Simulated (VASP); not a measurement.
**Dynamics of BrF3 at finite temperature**

Wanted: temperature, pressure and structure of BrF3 along a short trajectory. The start is a cell from a database of measured crystal structures.

Main program and level: VASP 6.6.1; PBEsol; plane waves and PAW (Br, F).

### Step 1. The structure

The structure is orthorhombic, space group Cmc2_1 (No. 36). Conventional cell: a = 5.315 Å, b = 7.305 Å, c = 6.624 Å, α = 90.00°, β = 90.00°, γ = 90.00°. Br has 3 F at 1.71 to 1.89 Å nearest. Nearest to F lie 1 Br at 1.71 Å. Nearest to F lie 1 Br at 1.89 Å. Nearest to F lie 1 Br at 1.77 Å. Farther neighbours and most contacts between anions are not listed.

### Step 2. Relax the host

First cell and atoms are relaxed at a raised cutoff, so that later runs start from this functional's own cell.

File INCAR:

```
SYSTEM = BrF3
PREC = Accurate
ENCUT = 520
EDIFF = 1E-06
NELM = 120
ISMEAR = 0
SIGMA = 0.1
LREAL = .FALSE.
ALGO = Normal
GGA = PS
NBANDS = 36
LORBIT = 11
LWAVE = .FALSE.
LCHARG = .FALSE.
KPAR = 4
IBRION = 2
NSW = 40
ISIF = 3
EDIFFG = -0.02
POTIM = 0.4
```

File POSCAR:

```
BrF3
1.0
    2.6575000000     -3.6525000000      0.0000000000
    2.6575000000      3.6525000000      0.0000000000
    0.0000000000      0.0000000000      6.6240000000
Br F
2 6
Direct
    0.6585000000      0.3415000000      0.4280000000
    0.3415000000      0.6585000000      0.9280000000
    0.7588000000      0.2412000000      0.1948000000
    0.2412000000      0.7588000000      0.6948000000
    0.4358000000      0.5642000000      0.2832000000
    0.5642000000      0.4358000000      0.7832000000
    0.8823000000      0.1177000000      0.5320000000
    0.1177000000      0.8823000000      0.0320000000
```

File KPOINTS:

```
Automatic mesh
0
Gamma
5 5 3
0 0 0
```

Potentials, in the order of the species: Br and F (PBE family, release 64).

Launch:

```bash
mpirun -np 4 vasp_std
```

The log of the run:

```text
[banner, memory and clock lines left out]
running    4 mpi-ranks, on    1 nodes
[...]
|                                                                             |
|               ----> ADVICE to this user running VASP <----                  |
|                                                                             |
|     You enforced a specific xc type in the INCAR file but a different       |
|     [... a line on the potential file left out ...]
|     I HOPE YOU KNOW WHAT YOU ARE DOING!                                     |
|                                                                             |

 LDA part: xc-table for (Slater+PW92), standard interpolation
 POSCAR, INCAR and KPOINTS ok, starting setup
[...]
entering main loop
       N       E                     dE             d eps       ncg     rms          rms(c)
DAV:   1     0.426964442465E+03    0.42696E+03   -0.31136E+04  1296   0.145E+03
DAV:   2    -0.511569020360E+00   -0.42748E+03   -0.41897E+03  1576   0.337E+02
DAV:   3    -0.278081184584E+02   -0.27297E+02   -0.27128E+02  1560   0.916E+01
DAV:   4    -0.280420542845E+02   -0.23394E+00   -0.23372E+00  1524   0.949E+00
[...]
DAV:  13    -0.226091406975E+02    0.27066E-06   -0.27949E-05  1420   0.381E-02    0.396E-02
DAV:  14    -0.226091438269E+02   -0.31294E-05   -0.60454E-06  1420   0.175E-02    0.355E-02
DAV:  15    -0.226091437564E+02    0.70573E-07   -0.76332E-07   852   0.895E-03
   1 F= -.22609144E+02 E0= -.22609144E+02  d E =-.226091E+02
[... from here on, the cycles between the ionic steps are left out ...]
   2 F= -.22348468E+02 E0= -.22348468E+02  d E =0.260676E+00
   4 F= -.22776397E+02 E0= -.22776397E+02  d E =-.167254E+00
   7 F= -.22796609E+02 E0= -.22796609E+02  d E =-.202396E-01
  10 F= -.22856125E+02 E0= -.22856125E+02  d E =-.595162E-01
  13 F= -.22871175E+02 E0= -.22871175E+02  d E =-.112347E-01
  16 F= -.22881335E+02 E0= -.22881335E+02  d E =-.305041E-02
  19 F= -.22887933E+02 E0= -.22887933E+02  d E =-.964745E-02
  22 F= -.22892478E+02 E0= -.22892478E+02  d E =-.208447E-02
  25 F= -.22895461E+02 E0= -.22895461E+02  d E =-.232150E-02
  28 F= -.22898067E+02 E0= -.22898067E+02  d E =-.628220E-03
  31 F= -.22899412E+02 E0= -.22899412E+02  d E =-.131445E-02
  34 F= -.22900429E+02 E0= -.22900429E+02  d E =-.260486E-03
  37 F= -.22901115E+02 E0= -.22901115E+02  d E =-.946821E-03
  39 F= -.22901713E+02 E0= -.22901713E+02  d E =-.597638E-03
  40 F= -.22901719E+02 E0= -.22901719E+02  d E =-.604111E-03
[...]
opt :   1.0789  next Energy=   -22.901851 (dE=-0.736E-03)
```

It took 5.2 min on 4 MPI ranks of Intel Xeon 6975P-C (Granite Rapids), shared host; peak memory 1.1 GiB.

Lines that name or quote the potential files are left out of all logs, and their timing lines are given in words.

OUTCAR, selected parts (step 2):

```text
 k-point     1 :       0.0000    0.0000    0.0000
  band No.  band energies     occupation
    ...
     24      -3.4695      2.00000
     25      -3.2200      2.00000
     26      -2.7689      2.00000
     27      -1.4333      2.00000
     28      -1.4253      2.00000
     29       1.3805      0.00000
     30       1.6705      0.00000
     31       2.9469      0.00000
     32       3.5039      0.00000
     33       6.6591      0.00000
    ...

  Total       -0.0193560     -0.2865879     -0.4723084      0.0000000      0.0000000      0.0000000
  in kB       -0.2407934     -3.5652274     -5.8756381      0.0000000      0.0000000      0.0000000
  external PRESSURE =      -3.2272196 kB  Pullay stress =       0.0000000 kB

 POSITION                                       TOTAL-FORCE (eV/Angst)
 -----------------------------------------------------------------------------------
      2.73527     -1.22753      2.68516         0.000000      0.014874     -0.027097
      2.73527      1.22753      5.76213         0.000000     -0.014874     -0.027097
      2.73527     -1.99791      1.06902         0.000000     -0.023334      0.059903
      2.73527      1.99791      4.14599         0.000000      0.023334      0.059903
      2.73527      0.54678      1.65174         0.000000     -0.009489     -0.018926
      2.73527     -0.54678      4.72871         0.000000      0.009489     -0.018926
      2.73527     -2.86204      3.44345         0.000000      0.047755     -0.013880
      2.73527      2.86204      0.36648         0.000000     -0.047755     -0.013880
 -----------------------------------------------------------------------------------
    total drift:                                0.000001     -0.000000      0.001029

  FREE ENERGIE OF THE ION-ELECTRON SYSTEM (eV)
  ---------------------------------------------------
  free  energy   TOTEN  =       -22.9017191235 eV

  energy  without entropy=      -22.9017191235  energy(sigma->0) =      -22.90171912

[... 19 further parts left out ...]
[key lines of the parts left out:]
E-fermi :  -0.2802
```

The steps of the relaxation (22 of 40):

```
step  energy less that of the first step (eV)  largest force (eV/Å)  pressure (GPa)  volume (Å³)
   1                                   0.0000                1.7739            5.22       128.59
   3                                  -0.1671                0.3197           -0.27       131.40
   5                                  -0.1672                0.3400           -0.03       131.26
   7                                  -0.1875                0.3023           -0.56       131.26
   8                                  -0.1968                0.2387           -0.60       130.89
  10                                  -0.2470                0.4185           -0.43       127.55
  12                                  -0.2508                0.4382           -0.14       127.03
  14                                  -0.2689                0.1729            0.51       125.37
  16                                  -0.2722                0.1420            0.33       125.70
  18                                  -0.2738                0.2855           -0.57       127.01
  20                                  -0.2812                0.1119            0.15       126.37
  21                                  -0.2812                0.1209            0.17       126.37
  23                                  -0.2840                0.1523           -0.09       126.84
  25                                  -0.2863                0.1229            0.25       127.12
  27                                  -0.2883                0.0824            0.11       127.83
  29                                  -0.2890                0.0747           -0.18       128.18
  31                                  -0.2903                0.0769            0.08       128.14
  33                                  -0.2910                0.0576            0.01       128.26
  34                                  -0.2913                0.0483            0.02       128.28
  36                                  -0.2917                0.1371            0.06       128.53
  38                                  -0.2922                0.0828            0.02       128.48
  40                                  -0.2926                0.0643           -0.32       128.79
```

```
conventional cell, symmetrised  before  after  change
                         a (Å)   5.315  5.471  +2.9 %
                         b (Å)   7.305  7.651  +4.7 %
                         c (Å)   6.624  6.154  -7.1 %
              volume (Å³/atom)   16.07  16.10  +0.2 %
```

The atoms that moved most (Å, as changes of fractional coordinates times the final cell):

```
atom     dx      dy      dz  length
  F7  0.000   0.063   0.170   0.181
  F8  0.000  -0.063   0.170   0.181
  F3  0.000  -0.018  -0.130   0.131
  F4  0.000   0.018  -0.130   0.131
  F5  0.000   0.056  -0.091   0.107
  F6  0.000  -0.056  -0.091   0.107
 Br2  0.000   0.015   0.051   0.053
 Br1  0.000  -0.015   0.051   0.053
```

Final coordinates:

```xyz
8
Lattice="2.7353 -3.8256 0.0000 2.7353 3.8256 0.0000 0.0000 0.0000 6.1539" Properties=species:S:1:pos:R:3 pbc="T T T"
Br    2.7353   -1.2275    2.6852
Br    2.7353    1.2275    5.7621
F     2.7353   -1.9979    1.0690
F     2.7353    1.9979    4.1460
F     2.7353    0.5468    1.6517
F     2.7353   -0.5468    4.7287
F     2.7353   -2.8620    3.4434
F     2.7353    2.8620    0.3665
```

The run used up its steps with a largest force of 0.06 eV/Å at its last finished step, so it is continued.

(Part 1 of 4 ends here.)

[Lines on the potential files, build, host, timing and source positions are cut from VASP's logs without a mark.]

[Logs are printed without paths, hosts, clocks, repeated set-up lines and the standing remarks that a program may print on its own settings, such as how far it seeks lower states.]

[Hosts, paths, dates, database ids (printed as entryN), source tags and the programs' standing remarks are cut or masked in the printed files.]

[Runs that stopped without an error message from VASP are left out.]
